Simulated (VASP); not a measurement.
# ZrCu (F-43m) in VASP: a series of runs

Runs on ZrCu. Level: PBE. Tasks: single point, relaxation of cell and atoms.

Everything below comes from runs of VASP 6.6.1. Logs are shortened: lines on timing, memory, paths and dates and some standing lists are left out, and cuts for length are marked.

## Step 1: The cell of the first run

Symmetry: F-43m, No. 216, cubic system. Conventional cell: a = 5.832 Å, b = 5.832 Å, c = 5.832 Å, α = 90.00°, β = 90.00°, γ = 90.00°. Within 3.3 Å of Zr (site symmetry -43m) lie 4 Cu at 2.53 Å. Within 3.3 Å of Cu (site symmetry -43m) lie 4 Zr at 2.53 Å.

## Step 2: Single point, PBE

Contents of INCAR:

```
PREC = Accurate ; ENCUT = 520
EDIFF = 1E-6 ; ISMEAR = 0
SIGMA = 0.1 ; LREAL = False
LASPH = True ; NELM = 100
ALGO = Normal ; ISIF = 2
LWAVE = False ; LCHARG = False
GGA = PE ; NBANDS = 18
```

Contents of KPOINTS:

```
Automatic mesh
0
Gamma
  16 16 16
```

Contents of POSCAR:

```
ZrCu
1.0
    0.0000000000      2.9159492952      2.9159492952
    2.9159492952      0.0000000000      2.9159492952
    2.9159492952      2.9159492952      0.0000000000
Zr Cu
1 1
Direct
    0.0000000000      0.0000000000      0.0000000000
    0.7500000000      0.7500000000      0.7500000000
```

Potentials or basis: VASP PAW PBE potentials, release 64 (Zr_sv, Cu).

On the command line:

```console
$ cat potpaw_PBE.64/Zr_sv/POTCAR potpaw_PBE.64/Cu/POTCAR > POTCAR
$ mpirun -np 1 vasp_std > vasp.out
```

OUTCAR:

```text
PREC = Accurate
   ENCUT = 520
   EDIFF = 1E-6
   ISMEAR = 0
   LREAL = False
   LASPH = True
   NELM = 100
   ISIF = 2
   GGA = PE

 ion  position               nearest neighbor table
   1  0.000  0.000  0.000-   2 2.53   2 2.53   2 2.53   2 2.53
   2  0.750  0.750  0.750-   1 2.53   1 2.53   1 2.53   1 2.53

  LATTYP: Found a face centered cubic cell.
 ALAT       =     5.8318985904

  Lattice vectors:

 A1 = (   0.0000000000,   2.9159492952,   2.9159492952)
 A2 = (   2.9159492952,   0.0000000000,   2.9159492952)
 A3 = (   2.9159492952,   2.9159492952,   0.0000000000)

Analysis of symmetry for initial positions (statically):
=====================================================================
 Subroutine PRICEL returns:
 Original cell was already a primitive cell.

 Routine SETGRP: Setting up the symmetry group for a
 face centered cubic supercell.

 Subroutine GETGRP returns: Found 24 space group operations
 (whereof 24 operations were pure point group operations)
 out of a pool of 48 trial point group operations.

The static configuration has the point symmetry T_d .

Analysis of symmetry for dynamics (positions and initial velocities):
=====================================================================
 Subroutine PRICEL returns:
 Original cell was already a primitive cell.

 Routine SETGRP: Setting up the symmetry group for a
 face centered cubic supercell.

 Subroutine GETGRP returns: Found 24 space group operations
 (whereof 24 operations were pure point group operations)
 out of a pool of 48 trial point group operations.

The dynamic configuration has the point symmetry T_d .

 Subroutine INISYM returns: Found 24 space group operations
 (whereof 24 operations are pure point group operations),
 and found     1 'primitive' translations

----------------------------------------------------------------------------------------

                                     Primitive cell

  volume of cell :      49.5872

  direct lattice vectors                    reciprocal lattice vectors
     0.000000000  2.915949295  2.915949295    -0.171470746  0.171470746  0.171470746
     2.915949295  0.000000000  2.915949295     0.171470746 -0.171470746  0.171470746
     2.915949295  2.915949295  0.000000000     0.171470746  0.171470746 -0.171470746

  length of vectors
     4.123775040  4.123775040  4.123775040     0.296996044  0.296996044  0.296996044

  position of ions in fractional coordinates (direct lattice)
     0.000000000  0.000000000  0.000000000
     0.750000000  0.750000000  0.750000000

  ion indices of the primitive-cell ions
   primitive index   ion index
                 1           1
                 2           2

----------------------------------------------------------------------------------------

 KPOINTS: Automatic mesh

Automatic generation of k-mesh.
 Grid dimensions read from file:
 generate k-points for:   16   16   16

 Generating k-lattice:

  Cartesian coordinates                     Fractional coordinates (reciprocal lattice)
    -0.010716922  0.010716922  0.010716922     0.062500000  0.000000000  0.000000000
     0.010716922 -0.010716922  0.010716922     0.000000000  0.062500000  0.000000000
     0.010716922  0.010716922 -0.010716922     0.000000000  0.000000000  0.062500000

  Length of vectors
     0.018562253  0.018562253  0.018562253

  Shift w.r.t. Gamma in fractional coordinates (k-lattice)
     0.000000000  0.000000000  0.000000000

 Subroutine IBZKPT returns following result:
 ===========================================

 Found    145 irreducible k-points:

 Following reciprocal coordinates:
            Coordinates               Weight
  0.000000  0.000000  0.000000      1.000000
  0.062500  0.000000  0.000000      8.000000
  0.125000  0.000000  0.000000      8.000000
  0.187500  0.000000  0.000000      8.000000
  0.250000  0.000000  0.000000      8.000000
  0.312500  0.000000  0.000000      8.000000
[... 16 lines left out ...]
 -0.125000  0.062500  0.000000     24.000000
 -0.062500  0.062500  0.000000     12.000000
 [... further k-points ...]
   k-points           NKPTS =    145   k-points in BZ     NKDIM =    145   number of bands    NBANDS=     18
   number of dos      NEDOS =    301   number of ions     NIONS =      2
   total plane-waves  NPLWV =  32768
   dimension x,y,z NGX =    32 NGY =   32 NGZ =   32
   dimension x,y,z NGXF=    64 NGYF=   64 NGZF=   64
   ions per type =               1   1
   NGX,Y,Z   is equivalent  to a cutoff of  12.90, 12.90, 12.90 a.u.
   NGXF,Y,Z  is equivalent  to a cutoff of  25.80, 25.80, 25.80 a.u.
 SYSTEM =  unknown system
   PREC   = accura    normal or accurate (medium, high low for compatibility)
   ISTART =      0    job   : 0-new  1-cont  2-samecut
   ICHARG =      2    charge: 1-file 2-atom 10-const
   ISPIN  =      1    spin polarized calculation?
   LNONCOLLINEAR =      F non collinear calculations
   LSORBIT =      F    spin-orbit coupling
   LASPH  =      T    aspherical Exc in radial PAW
   ENCUT  =  520.0 eV  38.22 Ry    6.18 a.u.   7.67  7.67  7.67*2*pi/ulx,y,z
   NELM   =    100;   NELMIN=  2; NELMDL= -5     # of ELM steps
   EDIFF  = 0.1E-05   stopping-criterion for ELM
   LREAL  =      F    real-space projection
   EDIFFG = 0.1E-04   stopping-criterion for IOM
   NSW    =      0    number of steps for IOM
   IBRION =     -1    ionic relax: 0-MD 1-quasi-New 2-CG
   NFREE  =      0    steps in history (QN), initial steepest desc. (CG)
   ISIF   =      2    stress and relaxation
   ISYM   =      2    0-nonsym 1-usesym 2-fastsym
   POTIM  = 0.5000    time-step for ionic-motion
   TEBEG  =    0.0;   TEEND  =   0.0 temperature during run
   PSTRESS=    0.0 pullay stress
   NELECT =      23.0000    total number of electrons
   NUPDOWN=      -1.0000    fix difference up-down
   EMIN   =  10.00;   EMAX   =-10.00  energy-range for DOS
   EFERMI =   0.00;   METHOD = LEGACY
   ISMEAR =     0;   SIGMA  =   0.10  broadening in eV -4-tet -1-fermi 0-gaus
   EFERMI_NEDOS =   21; number of points for ismear=-14 and -15
   IALGO  =     38    algorithm
   IMIX   =      4    mixing-type and parameters
     AMIX     =   0.40;   BMIX     =  1.00
     AMIX_MAG =   1.60;   BMIX_MAG =  1.00
  volume/ion in A,a.u.               =      24.79       167.32
  Fermi-wavevector in a.u.,A,eV,Ry     =   1.267246  2.394747 21.849753  1.605912
  Thomas-Fermi vector in A             =   2.400404
   LORBIT       =      0    0 simple, 1 ext, 2 COOP (PROOUT), +10 PAW based schemes
   GGA     = PE    functional components
   LHFCALC =     F    Hartree Fock is set to
   AEXX    =    0.0000 exact exchange contribution
   IVDW    =     0    specifies the selected vdW correction
   LEPSILON=     F    determine dielectric tensor
   LRPA    =     F    only Hartree local field effects (RPA)
 non-spin polarized calculation
 Gauss-broadening in eV      SIGMA  =   0.10
  energy-cutoff  :      520.00
  volume of cell :       49.59
 maximum number of plane-waves:      1363
   NGX = 15   NGY = 15   NGZ = 15

 number of electron      22.9999994 magnetization

 Free energy of the ion-electron system (eV)
  ---------------------------------------------------
  ext. energy  EPLUGINS =         0.00000000
  ---------------------------------------------------
  free energy    TOTEN  =       -10.22405894 eV

  energy without entropy =      -10.20201510  energy(sigma->0) =      -10.21303702

 E-fermi :   5.1203     XC(G=0):  -9.7863

 val. band max:        5.1194123835   @ k =  -0.2500   0.1250   0.0000
 cond. band min:       5.1232934708   @ k =  -0.1250   0.1250   0.0000
 fundamental gap:      0.0038810873
 Fermi energy:         5.1203380380

 k-point     1 :       0.0000    0.0000    0.0000
  band No.  band energies     occupation
      1     -44.4252      2.00000
      2     -22.4135      2.00000
      3     -22.4135      2.00000
      4     -22.4135      2.00000
      5      -0.6217      2.00000
      6       1.1747      2.00000
[... 10 lines left out ...]
     17      14.6466      0.00000
     18      14.6466      0.00000

 k-point     2 :       0.0625    0.0000    0.0000
  band No.  band energies     occupation
      1     -44.4250      2.00000
      2     -22.4163      2.00000
      3     -22.4139      2.00000
      4     -22.4139      2.00000
      5      -0.5623      2.00000
      6       1.1627      2.00000
[... 10 lines left out ...]
     17      14.2415      0.00000
     18      14.7016      0.00000

 k-point     3 :       0.1250    0.0000    0.0000
  band No.  band energies     occupation
      1     -44.4245      2.00000
      2     -22.4240      2.00000
      3     -22.4149      2.00000
      4     -22.4149      2.00000
      5      -0.3879      2.00000
      6       1.1409      2.00000
[... 10 lines left out ...]
     17      13.4375      0.00000
     18      14.8017      0.00000

 k-point     4 :       0.1875    0.0000    0.0000
  band No.  band energies     occupation
      1     -44.4237      2.00000
      2     -22.4356      2.00000
      3     -22.4164      2.00000
      4     -22.4164      2.00000
      5      -0.1113      2.00000
      6       1.1254      2.00000
[... 10 lines left out ...]
     17      13.3543      0.00000
     18      14.6900      0.00000

 k-point     5 :       0.2500    0.0000    0.0000
  band No.  band energies     occupation
      1     -44.4228      2.00000
      2     -22.4493      2.00000
      3     -22.4182      2.00000
      4     -22.4182      2.00000
      5       0.2418      2.00000
      6       1.1228      2.00000
[... 10 lines left out ...]
     17      13.2761      0.00000
     18      14.1917      0.00000

 k-point     6 :       0.3125    0.0000    0.0000
  band No.  band energies     occupation
      1     -44.4218      2.00000
      2     -22.4628      2.00000
      3     -22.4199      2.00000
      4     -22.4199      2.00000
      5       0.6229      2.00000
      6       1.1354      2.00000
[... 307 lines left out ...]
 k-point    21 :      -0.2500    0.0625    0.0000
  band No.  band energies     occupation
      1     -44.4223      2.00000
      2     -22.4540      2.00000
      3     -22.4215      2.00000
      4     -22.4181      2.00000
      5       0.4143      2.00000
      6       1.0850      2.00000
[... 10 lines left out ...]
     17      13.0903      0.00000
     18      13.4344      0.00000

 k-point    22 :      -0.1875    0.0625    0.0000
  band No.  band energies     occupation
      1     -44.4233      2.00000
      2     -22.4407      2.00000
      3     -22.4194      2.00000
      4     -22.4163      2.00000
      5       0.0485      2.00000
      6       1.0849      2.00000
[... 10 lines left out ...]
     17      13.3283      0.00000
     18      13.8506      0.00000

 k-point    23 :      -0.1250    0.0625    0.0000
  band No.  band energies     occupation
      1     -44.4241      2.00000
      2     -22.4287      2.00000
      3     -22.4173      2.00000
      4     -22.4149      2.00000
      5      -0.2552      2.00000
      6       1.1009      2.00000
[... 10 lines left out ...]
     17      13.3229      0.00000
     18      14.0894      0.00000

 k-point    24 :      -0.0625    0.0625    0.0000
  band No.  band energies     occupation
      1     -44.4247      2.00000
      2     -22.4201      2.00000
      3     -22.4154      2.00000
      4     -22.4141      2.00000
      5      -0.4643      2.00000
      6       1.1295      2.00000
[... 10 lines left out ...]
     17      13.8824      0.00000
     18      14.3399      0.00000

 [... further k-points ...]
[... 5 lines left out ...]
  --------------------------------------------------------------------------------------
  -------------------------------------------------------------------------------------
  Total        0.0363022      0.0363022      0.0363022      0.0000000      0.0000000     -0.0000000
  in kB        1.1729339      1.1729339      1.1729339      0.0000000      0.0000000     -0.0000000
  external PRESSURE =       1.1729339 kB  Pullay stress =       0.0000000 kB

 VOLUME and BASIS-vectors are now :
 -----------------------------------------------------------------------------
  energy-cutoff  :      520.00
  volume of cell :       49.59
      direct lattice vectors                 reciprocal lattice vectors
     0.000000000  2.915949295  2.915949295    -0.171470746  0.171470746  0.171470746
     2.915949295  0.000000000  2.915949295     0.171470746 -0.171470746  0.171470746
     2.915949295  2.915949295  0.000000000     0.171470746  0.171470746 -0.171470746

 POSITION                                       TOTAL-FORCE (eV/Angst)
 -----------------------------------------------------------------------------------
      0.00000      0.00000      0.00000        -0.000000      0.000000      0.000000
      4.37392      4.37392      4.37392         0.000000     -0.000000     -0.000000
 -----------------------------------------------------------------------------------
    total drift:                                0.000001      0.000001      0.000001

  FREE ENERGIE OF THE ION-ELECTRON SYSTEM (eV)
  ---------------------------------------------------
  free  energy   TOTEN  =       -10.2240589421 eV

  energy  without entropy=      -10.2020151042  energy(sigma->0) =      -10.21303702
```

Wall time 64 s (1 thread of Intel Xeon Platinum 8559C (Emerald Rapids), shared host); peak memory 0.28 GiB.

What came out:

* Free energy: -10.2241 eV
* Pressure: 0.1 GPa

Levels at points of the mesh, in eV from the Fermi level:
| k point | band 8 | band 9 | band 10 | band 11 | band 12 | band 13 | band 14 | band 15 |
| --- | --- | --- | --- | --- | --- | --- | --- | --- |
| (0.00, 0.00, 0.00) | -3.83 | -3.83 | -3.83 | -0.22 | -0.22 | -0.22 | 1.92 | 1.92 |
| (0.50, 0.00, 0.00) | -3.87 | -3.87 | -3.55 | -1.24 | 0.15 | 0.15 | 2.24 | 2.24 |
| (0.50, 0.50, 0.00) | -3.88 | -3.67 | -2.54 | -1.91 | 0.75 | 2.01 | 2.01 | 2.01 |

## Step 3: Relaxation of cell and atoms, PBE

Contents of INCAR:

```
PREC = Accurate ; ENCUT = 600
EDIFF = 1E-7 ; ISMEAR = 0
SIGMA = 0.1 ; LREAL = False
LASPH = True ; NELM = 100
ALGO = Normal ; ISIF = 3
LWAVE = False ; LCHARG = False
GGA = PE ; IBRION = 2
NSW = 100 ; EDIFFG = -0.01
```

Contents of KPOINTS:

```
regular mesh
0
Gamma
  16 16 16
```

POSCAR is that of step 2.

Potentials or basis: VASP PAW PBE potentials, release 64 (Zr_sv, Cu).

On the command line:

```console
$ cat potpaw_PBE.64/Zr_sv/POTCAR potpaw_PBE.64/Cu/POTCAR > POTCAR
$ mpirun -np 1 vasp_std > vasp.out
```

OUTCAR:

```text
PREC = Accurate
   ENCUT = 600
   EDIFF = 1E-7
   ISMEAR = 0
   LREAL = False
   LASPH = True
   NELM = 100
   ISIF = 3
   GGA = PE
   IBRION = 2
   NSW = 100
   EDIFFG = -0.01

 ion  position               nearest neighbor table
   1  0.000  0.000  0.000-   2 2.53   2 2.53   2 2.53   2 2.53
   2  0.750  0.750  0.750-   1 2.53   1 2.53   1 2.53   1 2.53

  LATTYP: Found a face centered cubic cell.
 ALAT       =     5.8318985904

  Lattice vectors:

 A1 = (   0.0000000000,   2.9159492952,   2.9159492952)
 A2 = (   2.9159492952,   0.0000000000,   2.9159492952)
 A3 = (   2.9159492952,   2.9159492952,   0.0000000000)

Analysis of symmetry for initial positions (statically):
=====================================================================
 Subroutine PRICEL returns:
 Original cell was already a primitive cell.

 Routine SETGRP: Setting up the symmetry group for a
 face centered cubic supercell.

 Subroutine GETGRP returns: Found 24 space group operations
 (whereof 24 operations were pure point group operations)
 out of a pool of 48 trial point group operations.

The static configuration has the point symmetry T_d .

[... 215 lines left out ...]
 k-point     1 :       0.0000    0.0000    0.0000
  band No.  band energies     occupation
      1     -44.4469      2.00000
      2     -22.4349      2.00000
      3     -22.4349      2.00000
      4     -22.4349      2.00000
      5      -0.6323      2.00000
      6       1.1644      2.00000
      7       1.1644      2.00000
      8       1.2837      2.00000
      9       1.2837      2.00000
     10       1.2837      2.00000
     11       4.8821      1.99826
     12       4.8821      1.99826
     13       4.8821      1.99826
     14       7.0181      0.00000
[... 401 lines left out ...]
      2     -22.4415      2.00000
      3     -22.4368      2.00000
      4     -22.4355      2.00000
      5      -0.4753      2.00000
      6       1.1194      2.00000
      7       1.1592      2.00000
      8       1.2812      2.00000
      9       1.2940      2.00000
     10       1.3246      2.00000
     11       4.7345      2.00000
     12       4.9444      1.97555
     13       4.9530      1.96667
     14       6.9412      0.00000
     15       6.9981      0.00000

 [... further k-points ...]
[... 5 lines left out ...]
  --------------------------------------------------------------------------------------
  -------------------------------------------------------------------------------------
  Total       -0.0047921     -0.0047921     -0.0047921      0.0000000      0.0000000     -0.0000000
  in kB       -0.1545284     -0.1545284     -0.1545284      0.0000000      0.0000000     -0.0000000
  external PRESSURE =      -0.1545284 kB  Pullay stress =       0.0000000 kB

 VOLUME and BASIS-vectors are now :
 -----------------------------------------------------------------------------
  energy-cutoff  :      600.00
  volume of cell :       49.69
      direct lattice vectors                 reciprocal lattice vectors
     0.000000000  2.917869303  2.917869303    -0.171357915  0.171357915  0.171357915
     2.917869303  0.000000000  2.917869303     0.171357915 -0.171357915  0.171357915
     2.917869303  2.917869303 -0.000000000     0.171357915  0.171357915 -0.171357915

 POSITION                                       TOTAL-FORCE (eV/Angst)
 -----------------------------------------------------------------------------------
      0.00000      0.00000      0.00000        -0.000000     -0.000000     -0.000000
      4.37680      4.37680      4.37680         0.000000      0.000000      0.000000
 -----------------------------------------------------------------------------------
    total drift:                               -0.000001     -0.000001     -0.000000

  FREE ENERGIE OF THE ION-ELECTRON SYSTEM (eV)
  ---------------------------------------------------
  free  energy   TOTEN  =       -10.2240537571 eV

  energy  without entropy=      -10.2019700650  energy(sigma->0) =      -10.21301191

 reached required accuracy - stopping structural energy minimisation
```

OSZICAR:

```text
N       E                     dE             d eps       ncg     rms          rms(c)
DAV:   1     0.214633694904E+03    0.21463E+03   -0.12327E+04  4350   0.203E+03
DAV:   2     0.280330574119E+01   -0.21183E+03   -0.20756E+03  4856   0.412E+02
DAV:   3    -0.106762991907E+02   -0.13480E+02   -0.13214E+02  6049   0.113E+02
[... 18 lines left out ...]
DAV:   4    -0.102240638751E+02    0.32906E-04   -0.75628E-04  7029   0.291E-01    0.474E-02
DAV:   5    -0.102240546705E+02    0.92046E-05   -0.78290E-05  6313   0.886E-02    0.171E-02
DAV:   6    -0.102240547072E+02   -0.36661E-07   -0.21659E-05  7778   0.328E-02    0.108E-02
DAV:   7    -0.102240542309E+02    0.47630E-06   -0.16715E-06  6351   0.208E-02    0.442E-03
DAV:   8    -0.102240537497E+02    0.48121E-06   -0.11279E-06  5980   0.801E-03    0.328E-04
DAV:   9    -0.102240537571E+02   -0.74888E-08   -0.21563E-08  2378   0.209E-03
   2 F= -.10224054E+02 E0= -.10213012E+02  d E =-.259608E-04
```

It took 2.5 min on 1 thread of Intel Xeon Platinum 8559C (Emerald Rapids), shared host; peak memory 0.32 GiB.

What came out:

```
Free energy                            : -10.2241 eV
Relaxed volume                         : 24.84 Å³/atom
Relaxed cell                           : a = 4.126 Å, b = 4.126 Å, c = 4.126 Å, α = 60.00°, β = 60.00°, γ = 60.00°
Space group after relaxing (to 0.05 Å) : F-43m (No. 216)
Energy gained by relaxing              : 0.0 meV/atom
Ionic steps                            : 2
Pressure after relaxing                : 0.0 GPa
```

Final structure:
```
Zr Cu
1.0
     0.00000    2.91787    2.91787
     2.91787    0.00000    2.91787
     2.91787    2.91787    0.00000
Zr Cu
1 1
Direct
  0.00000 0.00000 0.00000
  0.75000 0.75000 0.75000
```

Levels at points of the mesh, in eV from the Fermi level:
| k point | band 8 | band 9 | band 10 | band 11 | band 12 | band 13 | band 14 | band 15 |
| --- | --- | --- | --- | --- | --- | --- | --- | --- |
| (0.00, 0.00, 0.00) | -3.82 | -3.82 | -3.82 | -0.22 | -0.22 | -0.22 | 1.91 | 1.91 |
| (0.50, 0.00, 0.00) | -3.86 | -3.86 | -3.55 | -1.24 | 0.15 | 0.15 | 2.23 | 2.23 |
| (0.50, 0.50, 0.00) | -3.87 | -3.66 | -2.54 | -1.91 | 0.75 | 2.00 | 2.01 | 2.01 |

(Part 1 of 2 ends here.)
